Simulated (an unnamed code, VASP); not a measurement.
**CuI (Marshite): VASP beside the unnamed code**

Aim: how closely do two programs agree when they are given the same cell, functional and k mesh? The cell comes out of the VASP series on this material, whose earlier steps may have relaxed, scaled or displaced it; both programs get it as it stands.

Calculated with the unnamed code; plane waves, with VASP 6.6.1 beside it; relaxation of cell and atoms at LDA.

## Step 1: Set-up

The structure is cubic, space group F-43m (No. 216). The conventional cell has a = 5.864 Å, b = 5.864 Å, c = 5.864 Å, α = 90.00°, β = 90.00°, γ = 90.00°. Nearest to I lie 4 Cu at 2.54 Å. Nearest to Cu lie 4 I at 2.54 Å. Farther neighbours and most contacts between anions are not listed.

Coordinates:

```cif
data_structure
_symmetry_space_group_name_H-M 'P 1'
_symmetry_Int_Tables_number 1
_cell_length_a 4.1468
_cell_length_b 4.1468
_cell_length_c 4.1468
_cell_angle_alpha 60.000
_cell_angle_beta 60.000
_cell_angle_gamma 60.000
_cell_volume 50.42
loop_
_atom_site_label
_atom_site_type_symbol
_atom_site_fract_x
_atom_site_fract_y
_atom_site_fract_z
_atom_site_occupancy
I1 I 0.00000 0.00000 0.00000 1
Cu2 Cu 0.75000 0.75000 0.75000 1
```

## Step 2: unnamed code: relaxation of cell and atoms, LDA

The unnamed code runs on its default PAW (the set named soft_2) files.

The relaxed volume is the usual yardstick between codes: its relative difference is about their pressure difference at one cell divided by the bulk modulus.

File input.yaml:

```yaml
crystal:
  lattice:
    - [0.0, 2.9322249718, 2.9322249718]
    - [2.9322249718, 0.0, 2.9322249718]
    - [2.9322249718, 2.9322249718, 0.0]
  atoms:
    - { symbol: I, position: [0.0, 0.0, 0.0] }
    - { symbol: Cu, position: [0.75, 0.75, 0.75] }
hamiltonian:
  xc: lda
  pseudopotentials: { kind: paw }
kpoints:
  mp_grid: { grid: [6, 6, 6] }
scf:
  occupations: { method: gaussian, width: 0.03 }
relax:
  f_tol: 0.01
  max_steps: 60
  cell: { stress_tol: 0.05 }
output:
  forces: true
  stress: true
  write_density: true
  write_potential: true
  elf: true
  volumetric_format: npy
```

Started as:

```bash
dft run input.yaml --threads 4 --pin off --max-ram 9216MiB --backend cpu --events-out ev --progress --plain --runs-dir out
```

Numbers of over 12 decimals in the logs are rounded to 6 here.

The log of the run:

```text
Engine: dft, x86_64-unknown-linux-gnu
Pseudopotentials: kind: paw
Pseudopotential: I, paw, valence charge 17, recommended cutoff 420 eV (normal), I.paw
Pseudopotential: Cu, paw, valence charge 19, recommended cutoff 420 eV (normal), Cu.paw
Functional definition: SPW92
  exchange = slater_x
  correlation = pw_c
Crystal: 2 atoms, lattice volume = 50.422 Å³
Basis set: ecut = 420 eV, 965 PW (Γ)
Bands: 22, of which v1, the nominal top of the filled ones, is band 18 counted from 1 (17 counted from 0)
Symmetry: 24 space group operations
Space group: F-43m (ITA 216), of the structure as read, at distance tolerance 3.7e-5 Å
k-points: 16 of 216 (time reversal used)
Non-local potential: I, projectors of the file, l = 0: 2, l = 1: 2, l = 2: 2, l = 3: 2
Non-local potential: Cu, projectors of the file, l = 0: 3, l = 1: 2, l = 2: 3, l = 3: 1
PAW form: soft (Blöchl's): semilocal exchange-correlation on the pseudo side does not see the compensation charge
PAW frozen core: I, regenerated for the run's functional, and the local potential with it (the file was generated under x = pbe(κ = 0.804, μ = 0.219515), c = pbe(β = 0.066725))
PAW frozen core: Cu, regenerated for the run's functional, and the local potential with it (the file was generated under x = pbe(κ = 0.804, μ = 0.219515), c = pbe(β = 0.066725))
PAW one-centre angular grid: I, 590 points (default); XC on 64 Gauss nodes
PAW one-centre angular grid: Cu, 590 points (default); XC on 64 Gauss nodes
Initial density: superposition of atomic densities (neutral atoms: chi_scale 0, normalization atom), corrected by the library's trained network
Initial wavefunctions: pseudopotential atomic-orbital guess
Functional: x = slater, c = lda
SCF iter   1: F=—  HF=-13911.803673 eV  |F-HF|=—  |Δ(HF+E_count)|=         —  Δρ=1.12e-2  dr2=2.78e-2  ethr=1.77e-3  ⟨swp⟩=6.1  Hψ=1719  notcnv=0
preconditioner: auto → none  [insulator: Δε(μ)=1.127 eV  Ē_g=9.384 eV  σ=0.030 eV  W_gap=1.00  n_scr=14 (ndim 8)  ℏωp=22.2 eV  f_vac=0.149  D(μ)=0.00/eV (n_scr^D=0)  ε∞_Penn≈6.6]
SCF iter   2: F=—  HF=-13911.809374 eV  |F-HF|=—  |Δ(HF+E_count)|=   5.70e-3  Δρ=1.23e-2  dr2=5.29e-2  ethr=7.72e-5  ⟨swp⟩=2.7  Hψ=847  notcnv=0
SCF iter   3: F=—  HF=-13911.796058 eV  |F-HF|=—  |Δ(HF+E_count)|=   1.33e-2  Δρ=2.95e-3  dr2=1.82e-3  ethr=7.72e-5  ⟨swp⟩=2.2  Hψ=682  notcnv=0
SCF iter   4: F=—  HF=-13911.795806 eV  |F-HF|=—  |Δ(HF+E_count)|=   2.52e-4  Δρ=5.32e-4  dr2=5.84e-5  ethr=5.05e-6  ⟨swp⟩=2.0  Hψ=536  notcnv=0
SCF iter   5: F=—  HF=-13911.795799 eV  |F-HF|=—  |Δ(HF+E_count)|=   6.44e-6  Δρ=8.21e-5  dr2=2.26e-6  ethr=1.62e-7  ⟨swp⟩=1.3  Hψ=390  notcnv=0
SCF iter   6: F=-13911.795799 eV  HF=-13911.795799 eV  |F-HF|=5.64e-10  |Δ(HF+E_count)|=   4.37e-7  Δρ=2.94e-6  dr2=2.55e-9  ethr=2.78e-10  ⟨swp⟩=7.3  Hψ=2380  notcnv=0
SCF 1 converged in 6 iterations: F = -13911.795799 eV  dr2 = 2.55e-9
  greatest PAW one-centre occupation: 1.000 electrons in one spin orbital (limit 2), on the Cu atom at site 1 (counted from 0), in its partial waves of l = 0
relax step   1: F+E_penalty+E_count = -13911.79579867 eV  Δ(F+E_penalty+E_count) = +0.000e0 eV  max|allowed force component| = 6.245e-17 eV/Å  Δτ_max = 0.0000 Å  P = -0.042 GPa  Ω = 50.422 Å³  (6 SCF iters, dr2 threshold 1.00e-7 eV, accepted)
Initial density: handed on by an earlier stage of this run
Initial wavefunctions: pseudopotential atomic-orbital guess (no wavefunctions were taken with the density)
iter 1 solved again at ethr=5.36e-7 eV; its pass at ethr=3.10e-3 eV (dr2=1.93e-4 eV) is discarded
SCF iter   1: F=—  HF=-13911.795794 eV  |F-HF|=—  |Δ(HF+E_count)|=         —  Δρ=3.42e-6  dr2=4.50e-9  ethr=5.36e-7  ⟨swp⟩=3.1  Hψ=2582  notcnv=0
eigensolver tolerance schedule: the retry pair's looser diagonalisation over-reported the residual by 42863.25 of it (diagonalisation noise at an unbounded share of the residual, at the tolerance the schedule requests for it); recorded, not acted on — ethr = c·dr2/N_el stays at c = 1.0e-1
preconditioner: auto → none  [insulator: Δε(μ)=1.216 eV  Ē_g=9.448 eV  σ=0.030 eV  W_gap=1.00  n_scr=14 (ndim 8)  ℏωp=22.2 eV  f_vac=0.137  D(μ)=0.00/eV (n_scr^D=0)  ε∞_Penn≈6.5]
SCF iter   2: F=—  HF=-13911.795799 eV  |F-HF|=—  |Δ(HF+E_count)|=   4.79e-6  Δρ=7.12e-6  dr2=1.42e-8  ethr=1.25e-11  ⟨swp⟩=3.5  Hψ=871  notcnv=0
SCF iter   3: F=—  HF=-13911.795799 eV  |F-HF|=—  |Δ(HF+E_count)|=   3.00e-9  Δρ=1.50e-6  dr2=5.17e-10  ethr=1.25e-11  ⟨swp⟩=2.0  Hψ=625  notcnv=0
SCF iter   4: F=—  HF=-13911.795799 eV  |F-HF|=—  |Δ(HF+E_count)|=  2.55e-10  Δρ=5.87e-7  dr2=1.19e-10  ethr=1.44e-12  ⟨swp⟩=2.1  Hψ=487  notcnv=0
SCF iter   5: F=-13911.795799 eV  HF=-13911.795799 eV  |F-HF|=1.46e-11  |Δ(HF+E_count)|=  3.64e-11  Δρ=1.84e-7  dr2=6.49e-12  ethr=1.00e-12  ⟨swp⟩=5.6  Hψ=1964  notcnv=0
SCF 2 converged in 5 iterations: F = -13911.795799 eV  dr2 = 6.49e-12
relax step   2: F+E_penalty+E_count = -13911.79579867 eV  Δ(F+E_penalty+E_count) = -3.110e-10 eV  max|allowed force component| = 6.014e-17 eV/Å  Δτ_max = 0.0000 Å  P = -0.042 GPa  Ω = 50.422 Å³  stress off target by 4.22e-2 GPa  SCF on the basis re-selected at this cell (its energy is not comparable with the rows above)  (5 SCF iters)
basis re-selected at this cell: Δ(F+E_penalty+E_count) = -3.110e-10 eV, ΔP = -0.000 GPa vs the last step (what re-selecting the basis moved, of the pressure what is left beyond the Pulay correction that the steps carried, after the strain that the cell walked since its last selection, with what the two solves' SCF thresholds leave and, on support functions, any second-order correction that the steps lacked; it is no  [...]
SCF converged after 5 iterations
Free energy (F): -13911.795799 eV
Harris-Foulkes:  -13911.795799 eV  (|F-HF|=1.46e-11)
Internal energy: -13911.795799 eV  (E = F + TS)
E sigma→0 (E₀):  -13911.795799 eV
Fermi energy:    9.919024 eV
--- Per-component energies (eV) ---
  E_band       = -834.734770
  E_kinetic    = 492.622876
  E_local      = -7390.734963  (includes V_loc(G=0)·N_el)
  E_nonlocal   = 320.832314
  E_hartree    = 3438.656076
  E_xc         = -215.424822
  E_vxc        = -243.003609  (∫ρ·V_xc dr)
  E_paw        = -6264.202440  (= ΣΔE_a)
  E_vpaw       = -891.763636  (= ΣTr[D̂ρ^β])
  E_aug_tail   = 0.000306  (compensation charges beyond the density's cutoff)
  E_ewald      = -4294.776021
  E_core_change = 1.230875  (= ΣΔE_core)
  E_smearing   = -0.000000  (= −TS)
  E_closure    = -0.000000  (closes the sum)
  Σ components = -13911.795799   (vs F -13911.795799, Δ=0.00e0)
--- Forces (eV/Å), atoms counted from 1 ---
  atom   1  I     -0.00000000    -0.00000000    -0.00000000
  atom   2  Cu     0.00000000     0.00000000    -0.00000000
  max |Σ_I F_I| component: 2.78e-17 eV/Å
--- Stress (GPa, compression-positive) ---
       -0.042240       0.000000      -0.000000
        0.000000      -0.042240       0.000000
       -0.000000       0.000000      -0.042240
  P = ⅓ Tr σ = -0.0422 GPa (-0.422 kbar)
--- Band table (eV; the first three rows and the last of 16) ---
  k-point 0: bands = [... 14 lower, 6.9491, 9.3108, 9.3108, 9.3108, 10.5264, 14.0700, 14.0700, 14.0700]
  k-point 1: bands = [... 14 lower, 6.9374, 8.2070, 9.0614, 9.0614, 11.4920, 14.1677, 14.4684, 14.4684]
  k-point 2: bands = [... 14 lower, 6.9493, 7.3160, 8.6258, 8.6258, 11.5402, 14.7380, 14.7380, 15.9416]
  k-point 15: bands = [... 14 lower, 6.8972, 7.0463, 7.2865, 7.6256, 13.0033, 13.3056, 16.5525, 16.6163]
--- Relaxed structure (1 steps of the walk, 1 accepted, 1 SCFs on fresh bases) ---
  F+E_penalty+E_count = -13911.79579867 eV   max|allowed force component| = 6.014e-17 eV/Å   (the final SCF, on the basis selected at the relaxed cell)
  cell:  # Å, volume = 50.4222 Å³
    - [0.0, 2.9322249718, 2.9322249718]
    - [2.9322249718, 0.0, 2.9322249718]
    - [2.9322249718, 2.9322249718, 0.0]
  atoms:
    - { symbol: I, position: [0.0, 0.0, 0.0] }
    - { symbol: Cu, position: [0.750000, 0.750000, 0.750000] }
```

Run time: 1.1 s. Hardware: 4 threads of Intel Xeon Platinum 8488C (Sapphire Rapids), shared host; peak memory 0.42 GiB; 3 s of CPU time.

## Step 3: VASP: relaxation of cell and atoms, LDA

The same cell, functional (in two slightly different forms), mesh and smearing now go to VASP, with its own data sets and cutoff.

Lines of VASP's logs that name or quote its potential files are left out.

File INCAR:

```
SYSTEM = CuI
PREC = Accurate
ENCUT = 450
EDIFF = 1E-07
NELM = 100
ISMEAR = 0
SIGMA = 0.03
LREAL = .FALSE.
ALGO = Normal
GGA = CA
NBANDS = 15
LORBIT = 11
LWAVE = .FALSE.
LCHARG = .FALSE.
KPAR = 2
IBRION = 2
NSW = 50
ISIF = 3
EDIFFG = -0.002
```

File POSCAR:

```
CuI
1.0
    0.0000000000      2.9322249718      2.9322249718
    2.9322249718      0.0000000000      2.9322249718
    2.9322249718      2.9322249718      0.0000000000
I Cu
1 1
Direct
    0.0000000000      0.0000000000      0.0000000000
    0.7500000000      0.7500000000      0.7500000000
```

File KPOINTS:

```
Automatic mesh
0
Gamma
6 6 6
0 0 0
```

The projector-augmented-wave data sets are I and Cu (LDA family, release 64).

Started as:

```bash
mpirun -np 2 vasp_std
```

The log of the run:

```text
[banner, memory and clock lines left out]
running    2 mpi-ranks, on    1 nodes
 distrk:  each k-point on    1 cores,    2 groups
 distr:  one band on    1 cores,    1 groups

 POSCAR found type information on POSCAR I Cu
 POSCAR found :  2 types and       2 ions
 LDA part: xc-table for (Slater(with rela. corr.)+CA(PZ))
 , standard interpolation
 POSCAR, INCAR and KPOINTS ok, starting setup
 FFT: planning ... GRIDC
 FFT: planning ... GRID_SOFT
 FFT: planning ... GRID
 WAVECAR not read
 entering main loop
       N       E                     dE             d eps       ncg     rms          rms(c)
DAV:   1     0.914558758611E+02    0.91456E+02   -0.68990E+03   480   0.119E+03
DAV:   2    -0.843089973434E+00   -0.92299E+02   -0.85406E+02   487   0.237E+02
DAV:   3    -0.714542014761E+01   -0.63023E+01   -0.62011E+01   642   0.652E+01
DAV:   4    -0.731531478509E+01   -0.16989E+00   -0.16980E+00   551   0.998E+00
DAV:   5    -0.732413460239E+01   -0.88198E-02   -0.88194E-02   754   0.265E+00    0.641E+00
DAV:   6    -0.721615455614E+01    0.10798E+00   -0.39814E+00   487   0.592E+01    0.403E+00
DAV:   7    -0.699987006295E+01    0.21628E+00   -0.95656E-01   536   0.359E+01    0.198E+00
DAV:   8    -0.699669814877E+01    0.31719E-02   -0.54591E-02   776   0.379E+00    0.535E-01
DAV:   9    -0.699267284866E+01    0.40253E-02   -0.11174E-02   606   0.337E+00    0.266E-01
DAV:  10    -0.699269213851E+01   -0.19290E-04   -0.65827E-04   629   0.176E-01    0.183E-01
DAV:  11    -0.699252421960E+01    0.16792E-03   -0.94578E-04   613   0.109E+00    0.386E-02
DAV:  12    -0.699252478108E+01   -0.56148E-06   -0.11575E-04   701   0.168E-01    0.430E-02
DAV:  13    -0.699252372882E+01    0.10523E-05   -0.37649E-06   769   0.137E-02    0.177E-02
DAV:  14    -0.699252269859E+01    0.10302E-05   -0.14615E-06   725   0.346E-02    0.769E-03
DAV:  15    -0.699252252957E+01    0.16902E-06   -0.79295E-07   762   0.239E-02    0.360E-03
DAV:  16    -0.699252252687E+01    0.26960E-08   -0.85770E-08   324   0.929E-03
   1 F= -.69925225E+01 E0= -.69925225E+01  d E =-.699252E+01
 curvature:   0.00 expect dE= 0.000E+00 dE for cont linesearch  0.000E+00
 trial: gam= 0.00000 g(F)=  0.143E-47 g(S)=  0.722E-04 ort = 0.000E+00 (trialstep = 0.100E+01)
 search vector abs. value=  0.722E-04
 bond charge predicted
       N       E                     dE             d eps       ncg     rms          rms(c)
DAV:   1    -0.699401065276E+01   -0.14881E-02   -0.21630E-02   480   0.357E+00    0.301E-01
DAV:   2    -0.699318000896E+01    0.83064E-03   -0.12639E-02   480   0.367E+00    0.132E-01
DAV:   3    -0.699258561698E+01    0.59439E-03   -0.26122E-03   494   0.180E+00    0.525E-02
DAV:   4    -0.699253734749E+01    0.48269E-04   -0.15405E-04   586   0.113E-01    0.184E-02
DAV:   5    -0.699253440445E+01    0.29430E-05   -0.57362E-06   699   0.604E-02    0.154E-02
DAV:   6    -0.699253287831E+01    0.15261E-05   -0.14792E-06   734   0.151E-02    0.513E-03
DAV:   7    -0.699253264264E+01    0.23567E-06   -0.33607E-07   538   0.231E-02    0.112E-03
DAV:   8    -0.699253265801E+01   -0.15368E-07   -0.16264E-07   430   0.259E-03
   2 F= -.69925327E+01 E0= -.69925327E+01  d E =-.101311E-04
 trial-energy change:   -0.000010  1 .order   -0.000018   -0.000072    0.000036
 step:   0.5590(harm=  0.6649)  dis= 0.00000  next Energy=    -6.992541 (dE=-0.188E-04)
 bond charge predicted
       N       E                     dE             d eps       ncg     rms          rms(c)
DAV:   1    -0.699282517154E+01   -0.29253E-03   -0.42142E-03   494   0.158E+00    0.132E-01
DAV:   2    -0.699266107199E+01    0.16410E-03   -0.23953E-03   494   0.161E+00    0.568E-02
DAV:   3    -0.699255040921E+01    0.11066E-03   -0.49337E-04   494   0.775E-01    0.235E-02
DAV:   4    -0.699254071390E+01    0.96953E-05   -0.29103E-05   634   0.567E-02    0.810E-03
DAV:   5    -0.699254020840E+01    0.50550E-06   -0.85448E-07   707   0.214E-02    0.676E-03
DAV:   6    -0.699253987877E+01    0.32963E-06   -0.25828E-07   644   0.935E-03    0.141E-03
DAV:   7    -0.699253986669E+01    0.12081E-07   -0.58084E-08   303   0.676E-03
   3 F= -.69925399E+01 E0= -.69925399E+01  d E =-.173398E-04
 curvature:  -0.30 expect dE=-0.474E-07 dE for cont linesearch -0.474E-07
 trial: gam=-0.04465 g(F)=  0.229E-46 g(S)=  0.158E-06 ort = 0.338E-05 (trialstep = 0.912E+00)
 search vector abs. value=  0.448E-09
 reached required accuracy - stopping structural energy minimisation
```

Parts of OUTCAR (step 3):

```text
ion  position               nearest neighbor table
   1  0.000  0.000  0.000-   2 2.54   2 2.54   2 2.54   2 2.54
   2  0.750  0.750  0.750-   1 2.54   1 2.54   1 2.54   1 2.54

  LATTYP: Found a face centered cubic cell.
 ALAT       =     5.8644499436

 Subroutine GETGRP returns: Found 24 space group operations
 (whereof 24 operations were pure point group operations)

The static configuration has the point symmetry T_d .

 Found     16 irreducible k-points:

   k-points           NKPTS =     16   k-points in BZ     NKDIM =     16   number of bands    NBANDS=     15

   dimension x,y,z NGX =    30 NGY =   30 NGZ =   30
   dimension x,y,z NGXF=    60 NGYF=   60 NGZF=   60

   ENCUT  =  450.0 eV  33.07 Ry    5.75 a.u.   7.17  7.17  7.17*2*pi/ulx,y,z

   NELECT =      18.0000    total number of electrons

 k-points in reciprocal lattice and weights: Automatic mesh
   0.00000000  0.00000000  0.00000000       0.005
   0.16666667  0.00000000  0.00000000       0.037
   0.33333333  0.00000000  0.00000000       0.037
   0.50000000  0.00000000  0.00000000       0.019
   0.16666667  0.16666667  0.00000000       0.028
   0.33333333  0.16666667  0.00000000       0.111
   0.50000000  0.16666667  0.00000000       0.111
  -0.33333333  0.16666667  0.00000000       0.111
  -0.16666667  0.16666667  0.00000000       0.056
[...]
-0.33333333  0.33333333  0.16666667       0.111
  -0.33333333  0.50000000  0.16666667       0.056

 average (electrostatic) potential at core
       1 -92.0926       2 -66.0749

 E-fermi :   5.5498

 k-point     1 :       0.0000    0.0000    0.0000
  band No.  band energies     occupation
    ...
      5       2.9643      2.00000
      6       2.9643      2.00000
      7       5.3445      2.00000
      8       5.3445      2.00000
      9       5.3445      2.00000
     10       6.6281      0.00000
     11      10.0930      0.00000
     12      10.0930      0.00000
     13      10.0930      0.00000
     14      13.4632      0.00000
    ...

 k-point     2 :       0.1667    0.0000    0.0000
  band No.  band energies     occupation
    ...
      5       2.9525      2.00000
      6       2.9525      2.00000
      7       4.2362      2.00000
      8       5.0940      2.00000
      9       5.0940      2.00000
     10       7.5814      0.00000
     11      10.2077      0.00000
     12      10.4901      0.00000
     13      10.4901      0.00000
     14      14.1702      0.00000
    ...

 k-point     3 :       0.3333    0.0000    0.0000
  band No.  band energies     occupation
    ...
      5       2.9639      2.00000
      6       2.9639      2.00000
      7       3.3331      2.00000
      8       4.6570      2.00000
      9       4.6570      2.00000
     10       7.6150      0.00000
     11      10.7541      0.00000
     12      10.7541      0.00000
     13      11.9990      0.00000
     14      13.8963      0.00000
    ...

  Total       -0.0014795     -0.0014795     -0.0014795      0.0000000     -0.0000000      0.0000000
  in kB       -0.0470717     -0.0470717     -0.0470717      0.0000000     -0.0000000      0.0000000
  external PRESSURE =      -0.0470717 kB  Pullay stress =       0.0000000 kB

  energy-cutoff  :      450.00
  volume of cell :       50.36
      direct lattice vectors                 reciprocal lattice vectors
     0.000000000  2.930976213  2.930976213    -0.170591627  0.170591627  0.170591627
     2.930976213 -0.000000000  2.930976213     0.170591627 -0.170591627  0.170591627
     2.930976213  2.930976213 -0.000000000     0.170591627  0.170591627 -0.170591627

 POSITION                                       TOTAL-FORCE (eV/Angst)
 -----------------------------------------------------------------------------------
      0.00000      0.00000      0.00000        -0.000000     -0.000000      0.000000
      4.39646      4.39646      4.39646         0.000000      0.000000     -0.000000
 -----------------------------------------------------------------------------------
    total drift:                               -0.000000     -0.000000     -0.000000

  FREE ENERGIE OF THE ION-ELECTRON SYSTEM (eV)
  ---------------------------------------------------
  free  energy   TOTEN  =        -6.9925398667 eV

  energy  without entropy=       -6.9925398667  energy(sigma->0) =       -6.99253987

 reached required accuracy - stopping structural energy minimisation

 total charge
# of ion       s       p       d       tot
------------------------------------------
    1        1.494   2.779   0.068   4.341
    2        0.370   0.331   9.327  10.028
--------------------------------------------------
tot          1.864   3.110   9.395  14.369

[... 3 further parts left out ...]
```

CONTCAR:

```
CuI
   1.00000000000000
     0.0000000000000000    2.9309762125062080    2.9309762125062080
     2.9309762125062080   -0.0000000000000000    2.9309762125062080
     2.9309762125062080    2.9309762125062080   -0.0000000000000000
  I               Cu
     1     1
Direct
     0.0000000000000000    0.0000000000000000    0.0000000000000000
     0.7500000000000000    0.7500000000000000    0.7500000000000000
```

The run keeps the 24 symmetry operations of its start, so it cannot find a distortion of lower symmetry.

## Step 4: Differences

Known differences besides the PAW data sets themselves: the two LDA forms differ slightly; both relaxations stop at a tolerance, which leaves soft axes loose, and VASP keeps its plane-wave basis; the data sets hold 36 valence electrons in the unnamed code (default PAW (the set named soft_2) files) and 18 in VASP; the cutoff is 420 eV in the unnamed code and 450 eV in VASP; the unnamed code makes its cores anew for this functional, VASP keeps those of its LDA data sets; the unnamed code adds a Pulay correction to the stress that steers its cell, VASP none. Total energies have different zeros and are not compared.

Compared:

```csv
quantity,unnamed code,VASP,difference
volume (Å³),50.42,50.36,+0.13 %
"edge a after relaxation, in the typed setting (Å)",4.147,4.145,+0.04 %
```

The walks stopped with -0.04 GPa left in the unnamed code and 0.00 GPa in VASP; each walk ends within a tolerance, so the volume difference is uncertain by about these residues over the bulk modulus, most in soft cells.

## Step 5: Results

| Property | Result |
| --- | --- |
| difference in volume (relaxation of cell and atoms, LDA) | 0.13 % |

In words: The difference in volume is 0.13 % (relaxation of cell and atoms, LDA), within the 1.2 % picked in this series as the mark of a large difference, as far as the stopping tolerances let one tell. Differences of this kind measure data sets and numerical settings, not the functional's error against experiment.

[Lines on the potential files, build, host, timing and source positions are cut from VASP's logs without a mark.]

[Logs are printed without paths, hosts, clocks, repeated set-up lines and the standing remarks that a program may print on its own settings, such as how far it seeks lower states.]

[Hosts, paths, dates, database ids (printed as entryN), source tags and the programs' standing remarks are cut or masked in the printed files.]
